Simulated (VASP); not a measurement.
**The defect B_Mg in a supercell of MgB2C2 (Pnnm)**

Wanted: what the defect B_Mg costs in MgB2C2 (Pnnm) and how the lattice relaxes round it. The start is a computed cell from the Materials Project.

Program: VASP 6.6.1. Level of theory: PBEsol; plane waves and PAW (Mg, B, C), in the first sound run; inputs show where later runs differ. Results are calculated unless marked as measured.

Most raw output is cut from this account.

## 1. The host crystal

The structure is orthorhombic, space group Pnnm (No. 58). The conventional cell has a = 4.615 Å, b = 7.179 Å, c = 2.765 Å, α = 90.00°, β = 90.00°, γ = 90.00°. Nearest to Mg lie 6 C at 2.32 to 2.40 Å and 6 B at 2.42 to 2.44 Å. B has 3 C at 1.57 to 1.59 Å and 3 Mg at 2.42 to 2.44 Å nearest. Nearest to C lie 3 B at 1.57 to 1.59 Å and 3 Mg at 2.32 to 2.40 Å. Farther neighbours are not listed.

As a file:

```xyz
10
Lattice="4.6148 0.0000 0.0000 0.0000 7.1789 0.0000 0.0000 0.0000 2.7653" Properties=species:S:1:pos:R:3 pbc="T T T"
Mg    2.3074    3.5894    1.3826
Mg    0.0000    0.0000    0.0000
B     4.0769    5.2379    1.3826
B     0.5378    1.9410    1.3826
B     2.8452    1.6485    0.0000
B     1.7695    5.5304    0.0000
C     3.6248    1.5818    1.3826
C     0.9900    5.5971    1.3826
C     3.2974    5.1712    0.0000
C     1.3174    2.0076    0.0000
```

## 2. The host at zero pressure

First cell and atoms are relaxed at a raised cutoff, so that later runs start from this functional's own cell.

File INCAR:

```
SYSTEM = MgB2C2
PREC = Normal
ENCUT = 520
EDIFF = 1E-05
NELM = 120
ISMEAR = 0
SIGMA = 0.05
LREAL = Auto
ALGO = Fast
GGA = PS
NBANDS = 26
LORBIT = 11
LWAVE = .FALSE.
LCHARG = .FALSE.
KPAR = 4
IBRION = 2
NSW = 40
ISIF = 3
EDIFFG = -0.03
POTIM = 0.4
```

File POSCAR:

```
MgB2C2
1.0
    4.6147737000      0.0000000000      0.0000000000
    0.0000000000      7.1788714000      0.0000000000
    0.0000000000      0.0000000000      2.7652963000
Mg B C
2 4 4
Direct
    0.5000000000      0.5000000000      0.5000000000
    0.0000000000      0.0000000000      0.0000000000
    0.8834509400      0.7296256900      0.5000000000
    0.1165490600      0.2703743100      0.5000000000
    0.6165490600      0.2296256900      0.0000000000
    0.3834509400      0.7703743100      0.0000000000
    0.7854760000      0.2203404200      0.5000000000
    0.2145240000      0.7796595800      0.5000000000
    0.7145240000      0.7203404200      0.0000000000
    0.2854760000      0.2796595800      0.0000000000
```

File KPOINTS:

```
Automatic mesh
0
Gamma
4 2 6
0 0 0
```

PAW data sets: Mg, B and C (PBE family, release 64).

On the command line:

```console
$ mpirun -np 4 vasp_std
```

Run time: 6.4 s. Hardware: 4 MPI ranks of Intel Xeon 6975P-C (Granite Rapids), shared host; peak memory 0.67 GiB; 24 s of CPU time.

The gap is read on the k-mesh alone, so it is an upper bound where the band edges lie off the mesh. The PAW data sets were made with PBE, which is usual practice but a small mismatch for other functionals. The run keeps the 8 symmetry operations of its start, so it cannot find a distortion of lower symmetry.

Little changed from the start: no atom moved by 0.005 Å and no cell edge by 0.1 %.

A gap read on the k-mesh alone can miss the band edges.

This step gave:

```
electronic cycles              : 22
electrons                      : 32
free energy (TOTEN)            : -71.6012 eV
Fermi energy                   : 4.971 eV
metallic                       : no
gap on the k-mesh              : 1.338 eV
least direct gap on the k-mesh : 1.718 eV
```

The run ended after 3 ionic steps, 0.001 eV below its first step, once forces and stress met EDIFFG = -0.03.

## 3. The host's dielectric tensor, for the charge correction

Charged cells interact with their images through the host's screening, so the correction needs its dielectric constant.

File INCAR:

```
SYSTEM = MgB2C2
PREC = Accurate
ENCUT = 400
EDIFF = 1E-08
NELM = 120
ISMEAR = 0
SIGMA = 0.05
LREAL = .FALSE.
ALGO = Normal
GGA = PS
NBANDS = 26
LWAVE = .FALSE.
LCHARG = .FALSE.
KPAR = 4
LEPSILON = .TRUE.
IBRION = 8
NSW = 1
```

File POSCAR:

```
MgB2C2
1.0
    4.6186696203      0.0000000000      0.0000000000
    0.0000000000      7.1768882529      0.0000000000
    0.0000000000      0.0000000000      2.7667894675
Mg B C
2 4 4
Direct
    0.5000000000      0.5000000000      0.5000000000
    0.0000000000      0.0000000000      0.0000000000
    0.8831280197      0.7295830025      0.5000000000
    0.1168719803      0.2704169975      0.5000000000
    0.6168719803      0.2295830025      0.0000000000
    0.3831280197      0.7704169975      0.0000000000
    0.7851195929      0.2203773720      0.5000000000
    0.2148804071      0.7796226280      0.5000000000
    0.7148804071      0.7203773720      0.0000000000
    0.2851195929      0.2796226280      0.0000000000
```

File KPOINTS:

```
Automatic mesh
0
Gamma
5 3 8
0 0 0
```

On the command line:

```console
$ mpirun -np 4 vasp_std
```

It took 2.9 min on 4 MPI ranks; peak memory 1.8 GiB.

Energies printed during the response cycles are not total energies of the cell. The dielectric response converges more slowly with the mesh than energies do, so tensor and charges may still move on a finer one.

Numbers from this step:

```yaml
pressure_of_the_cell: -0.9836 GPa
largest_force_of_the_cell: 0.02958 eV/Å
fermi_energy: 5.006 eV
gap_on_the_k_mesh: 1.192 eV
least_direct_gap_on_the_k_mesh: 1.719 eV
```

Electronic dielectric tensor with local fields:

```
10.42  0.00  0.00
 0.00  6.37  0.00
 0.00  0.00  9.27
```

Ionic part of the static dielectric tensor:

```
5.51 0.00 0.00
0.00 3.81 0.00
0.00 0.00 3.79
```

Born effective charge (e), principal values of the symmetric part by kind of site:

```tsv
atom	atoms with these values	low	middle	high	mean
Mg1	2	1.57	1.74	2.69	2.00
B3	4	0.28	2.08	2.26	1.54
C7	4	-3.13	-2.95	-1.53	-2.54
```

In full for C7:

```
-3.07  0.49  0.00
 0.13 -1.60  0.00
 0.00  0.00 -2.95
```

Infrared lines, with heights relative to the strongest:

```tsv
position (cm⁻¹)	lines merged	squared mode dipole, relative
145	1	0.0
185	1	0.0
215	1	4.4
219	1	0.1
246	1	0.0
307	1	7.5
314	1	0.0
362	1	3.3
402	1	0.0
403	1	22
459	1	3.2
507	1	0.0
508	1	0.0
672	1	0.0
693	1	5.5
757	1	7.9
777	1	0.0
1007	2	0.4
1050	1	0.0
1051	2	0.0
1067	1	1.8
1142	1	96
1143	1	0.0
1153	1	100
1158	1	0.0
```

The electrons screen with a mean of 8.69 and the ions add 4.37; the sum enters the correction.

## 4. The perfect supercell

System of this step: MgB2C2 (Pnnm). The cell holds 60 atoms: 12 Mg, 24 B and 24 C. Its edges and angles: a = 8.535 Å, b = 8.535 Å, c = 8.300 Å, α = 90.0°, β = 90.0°, γ = 65.5°. It derives from MgB2C2 (MgB2C2 (Pnnm)).

The same cell, mesh and cutoff without the defect give the energy to subtract and, in a gapped host, the band edges to count from, so that most errors cancel.

File INCAR:

```
SYSTEM = MgB2C2
PREC = Normal
ENCUT = 400
EDIFF = 1E-05
NELM = 120
ISMEAR = 0
SIGMA = 0.05
LREAL = Auto
ALGO = Fast
GGA = PS
LORBIT = 11
LWAVE = .FALSE.
LCHARG = .FALSE.
KPAR = 4
```

File POSCAR:

```
MgB2C2
1.0
    4.6186696203      7.1768882529      0.0000000000
   -4.6186696203      7.1768882529      0.0000000000
    0.0000000000      0.0000000000      8.3003684025
Mg B C
12 24 24
Direct
    0.5000000000      0.0000000000      0.1666666667
    0.5000000000      0.0000000000      0.5000000000
    0.5000000000      0.0000000000      0.8333333333
    0.0000000000      0.5000000000      0.1666666667
    0.0000000000      0.5000000000      0.5000000000
    0.0000000000      0.5000000000      0.8333333333
    0.0000000000      0.0000000000      0.0000000000
    0.0000000000      0.0000000000      0.3333333333
    0.0000000000      0.0000000000      0.6666666667
    0.5000000000      0.5000000000      0.0000000000
    0.5000000000      0.5000000000      0.3333333333
    0.5000000000      0.5000000000      0.6666666667
    0.8063555111      0.9232274914      0.1666666667
    0.8063555111      0.9232274914      0.5000000000
    0.8063555111      0.9232274914      0.8333333333
    0.3063555111      0.4232274914      0.1666666667
    0.3063555111      0.4232274914      0.5000000000
    0.3063555111      0.4232274914      0.8333333333
    0.1936444889      0.0767725086      0.1666666667
    0.1936444889      0.0767725086      0.5000000000
    0.1936444889      0.0767725086      0.8333333333
    0.6936444889      0.5767725086      0.1666666667
    0.6936444889      0.5767725086      0.5000000000
    0.6936444889      0.5767725086      0.8333333333
    0.4232274914      0.8063555111      0.0000000000
    0.4232274914      0.8063555111      0.3333333333
    0.4232274914      0.8063555111      0.6666666667
    0.9232274914      0.3063555111      0.0000000000
    0.9232274914      0.3063555111      0.3333333333
    0.9232274914      0.3063555111      0.6666666667
    0.5767725086      0.1936444889      0.0000000000
    0.5767725086      0.1936444889      0.3333333333
    0.5767725086      0.1936444889      0.6666666667
    0.0767725086      0.6936444889      0.0000000000
    0.0767725086      0.6936444889      0.3333333333
    0.0767725086      0.6936444889      0.6666666667
    0.5027484825      0.7176288896      0.1666666667
    0.5027484825      0.7176288896      0.5000000000
    0.5027484825      0.7176288896      0.8333333333
    0.0027484824      0.2176288896      0.1666666667
    0.0027484824      0.2176288896      0.5000000000
    0.0027484824      0.2176288896      0.8333333333
    0.4972515176      0.2823711104      0.1666666667
    0.4972515176      0.2823711104      0.5000000000
    0.4972515176      0.2823711104      0.8333333333
    0.9972515176      0.7823711104      0.1666666667
    0.9972515176      0.7823711104      0.5000000000
    0.9972515176      0.7823711104      0.8333333333
    0.7176288896      0.0027484824      0.0000000000
    0.7176288896      0.0027484824      0.3333333333
    0.7176288896      0.0027484824      0.6666666667
    0.2176288895      0.5027484824      0.0000000000
    0.2176288895      0.5027484824      0.3333333333
    0.2176288895      0.5027484824      0.6666666667
    0.2823711104      0.9972515176      0.0000000000
    0.2823711104      0.9972515176      0.3333333333
    0.2823711104      0.9972515176      0.6666666667
    0.7823711105      0.4972515176      0.0000000000
    0.7823711105      0.4972515176      0.3333333333
    0.7823711105      0.4972515176      0.6666666667
```

File KPOINTS:

```
Automatic mesh
0
Gamma
2 2 2
0 0 0
```

On the command line:

```console
$ mpirun -np 4 vasp_std
```

It took 34 s on 4 MPI ranks; peak memory 1.5 GiB.

Numbers from this step:

```yaml
electronic_cycles: 15
electrons: 192
free_energy_toten: -429.7441 eV
fermi_energy: 5.037 eV
gap_on_the_k_mesh: 1.338 eV
```

No direct gap is given, since this cell folds other wave vectors onto the zone centre.

The perfect cell has a gap of 1.34 eV on this mesh, with its valence-band top at 4.759 eV, and charged states follow.

## 5. Reference Mg

This step: PBEsol; plane waves and PAW (Mg) (VASP 6.6.1).

System of this step: Mg. It takes space group P6_3/mmc (No. 194, hexagonal). The conventional cell has a = 3.210 Å, b = 3.210 Å, c = 5.213 Å, α = 90.00°, β = 90.00°, γ = 120.00°. Nearest to Mg lie 12 Mg at 3.20 to 3.21 Å.

The reference for Mg is its crystal, relaxed at the cutoff of the large cell.

File INCAR:

```
SYSTEM = Mg
PREC = Normal
ENCUT = 400
EDIFF = 1E-05
NELM = 120
ISMEAR = 1
SIGMA = 0.1
LREAL = Auto
ALGO = Fast
GGA = PS
NBANDS = 8
LORBIT = 11
LWAVE = .FALSE.
LCHARG = .FALSE.
KPAR = 4
IBRION = 2
NSW = 25
ISIF = 3
EDIFFG = -0.02
POTIM = 0.4
```

File POSCAR:

```
Mg
1.0
    3.2100000000      0.0000000000      0.0000000000
   -1.6050000000      2.7799415461      0.0000000000
    0.0000000000      0.0000000000      5.2130400000
Mg
2
Direct
    0.0000000000      0.0000000000      0.0000000000
    0.3333333333      0.6666666667      0.5000000000
```

File KPOINTS:

```
Automatic mesh
0
Gamma
10 10 5
0 0 0
```

PAW data sets: Mg (PBE family, release 64).

On the command line:

```console
$ mpirun -np 4 vasp_std
```

The job ended after 2.8 s (4 MPI ranks; peak memory 0.51 GiB; 9.4 s of CPU time).

The k-mesh is coarse for a metal. The run keeps the 24 symmetry operations of its start, so it cannot find a distortion of lower symmetry.

The steps of the relaxation:

```tsv
step	energy less that of the first step (eV)	largest force (eV/Å)	pressure (GPa)	volume (Å³)
1	0.0000	0.0000	-1.15	46.52
2	-0.0061	0.0000	-0.46	45.62
3	-0.0085	0.0000	0.22	44.78
4	-0.0085	0.0000	0.37	44.62
5	-0.0112	0.0000	0.50	44.48
6	-0.0112	0.0000	0.51	44.46
7	-0.0122	0.0000	0.13	44.92
8	-0.0122	0.0000	0.00	45.07
```

```tsv
conventional cell, symmetrised	before	after	change
a (Å)	3.210	3.144	-2.1 %
b (Å)	3.210	3.144	-2.1 %
c (Å)	5.213	5.265	+1.0 %
volume (Å³/atom)	23.26	22.54	-3.1 %
```

Final coordinates:

```cif
data_structure
_symmetry_space_group_name_H-M 'P 1'
_symmetry_Int_Tables_number 1
_cell_length_a 3.1440
_cell_length_b 3.1440
_cell_length_c 5.2651
_cell_angle_alpha 90.000
_cell_angle_beta 90.000
_cell_angle_gamma 120.000
_cell_volume 45.07
loop_
_atom_site_label
_atom_site_type_symbol
_atom_site_fract_x
_atom_site_fract_y
_atom_site_fract_z
_atom_site_occupancy
Mg1 Mg 0.00000 0.00000 0.00000 1
Mg2 Mg 0.33333 0.66667 0.50000 1
```

Numbers from this step:

```yaml
electronic_cycles: 29
electrons: 4
free_energy_toten: -3.442 eV
energy_at_zero_smearing: -3.442 eV
fermi_energy: 2.728 eV
metallic: yes
```

The run ended after 8 ionic steps, 0.012 eV below its first step, once forces and stress met EDIFFG = -0.02.

Energy at zero smearing: -3.44233 eV.

## 6. Reference B

This step: PBEsol; plane waves and PAW (B) (VASP 6.6.1).

System of this step: B. Symmetry: R-3m, No. 166, trigonal system. The conventional cell has a = 4.898 Å, b = 4.898 Å, c = 12.524 Å, α = 90.00°, β = 90.00°, γ = 120.00°. Nearest to B lie 6 B at 1.67 to 1.80 Å. B has 5 B at 1.77 to 1.80 Å nearest.

The reference for B is its crystal, relaxed at the cutoff of the large cell.

INCAR: that of step 5 with these lines changed.

```diff
@@ -1,2 +1,2 @@
-SYSTEM = Mg
+SYSTEM = B
 PREC = Normal
@@ -5,3 +5,3 @@
 NELM = 120
-ISMEAR = 1
+ISMEAR = 0
 SIGMA = 0.1
@@ -10,3 +10,3 @@
 GGA = PS
-NBANDS = 8
+NBANDS = 30
 LORBIT = 11
```

File POSCAR:

```
B
1.0
    2.4491963929      1.4140441968      4.1747204365
   -2.4491963929      1.4140441968      4.1747204365
    0.0000000000     -2.8280883935      4.1747204365
B
12
Direct
    0.0099700400      0.6542851200      0.0099700400
    0.0099700400      0.0099700400      0.6542851200
    0.6542851200      0.0099700400      0.0099700400
    0.3457148800      0.9900299600      0.9900299600
    0.9900299600      0.3457148800      0.9900299600
    0.9900299600      0.9900299600      0.3457148800
    0.2205655700      0.6316348300      0.2205655700
    0.2205655700      0.2205655700      0.6316348300
    0.6316348300      0.2205655700      0.2205655700
    0.3683651700      0.7794344300      0.7794344300
    0.7794344300      0.3683651700      0.7794344300
    0.7794344300      0.7794344300      0.3683651700
```

File KPOINTS:

```
Automatic mesh
0
Gamma
7 7 7
0 0 0
```

Potentials, in the order of the species: B (PBE family, release 64).

On the command line:

```console
$ mpirun -np 4 vasp_std
```

Run time: 19 s. Hardware: 4 MPI ranks; peak memory 0.73 GiB.

The run keeps the 12 symmetry operations of its start, so it cannot find a distortion of lower symmetry.

Step by step:

```tsv
step	energy less that of the first step (eV)	largest force (eV/Å)	pressure (GPa)	volume (Å³)
1	0.0000	0.1720	-1.46	86.75
2	-0.0086	0.0828	-0.22	86.09
3	-0.0088	0.1018	0.02	85.96
4	-0.0092	0.0903	0.06	85.86
5	-0.0097	0.0197	0.05	85.90
```

```tsv
conventional cell, symmetrised	before	after	change
a (Å)	4.898	4.880	-0.4 %
b (Å)	4.898	4.880	-0.4 %
c (Å)	12.524	12.497	-0.2 %
volume (Å³/atom)	7.23	7.16	-1.0 %
```

Final coordinates:

```xyz
12
Lattice="2.4398 1.4086 4.1656 -2.4398 1.4086 4.1656 0.0000 -2.8173 4.1656" Properties=species:S:1:pos:R:3 pbc="T T T"
B    -1.5695    0.9062    2.8117
B     0.0000   -1.8124    2.8117
B     1.5695    0.9062    2.8117
B    -1.5695   -0.9062    9.6853
B     1.5695   -0.9062    9.6853
B     0.0000    1.8124    9.6853
B    -0.9953    0.5746    4.4700
B     0.0000   -1.1493    4.4700
B     0.9953    0.5746    4.4700
B    -0.9953   -0.5746    8.0269
B     0.9953   -0.5746    8.0269
B     0.0000    1.1493    8.0269
```

This step gave:

```
electrons                      : 36
free energy (TOTEN)            : -84.4541 eV
Fermi energy                   : 6.493 eV
metallic                       : no
gap on the k-mesh              : 1.344 eV
least direct gap on the k-mesh : 1.668 eV
```

The run ended after 5 ionic steps, 0.010 eV below its first step, once forces and stress met EDIFFG = -0.02.

Energy at zero smearing: -84.45414 eV.

(Part 1 of 3 ends here.)

[Lines on the potential files, build, host, timing and source positions are cut from VASP's logs without a mark.]

[Logs are printed without paths, hosts, clocks, repeated set-up lines and the standing remarks that a program may print on its own settings, such as how far it seeks lower states.]

[Hosts, paths, dates, database ids (printed as entryN), source tags and the programs' standing remarks are cut or masked in the printed files.]

[Runs that stopped without an error message from VASP are left out.]

[In band tables of VASP the shares of atoms and orbitals are scaled to a sum of 1 inside the atoms' spheres.]
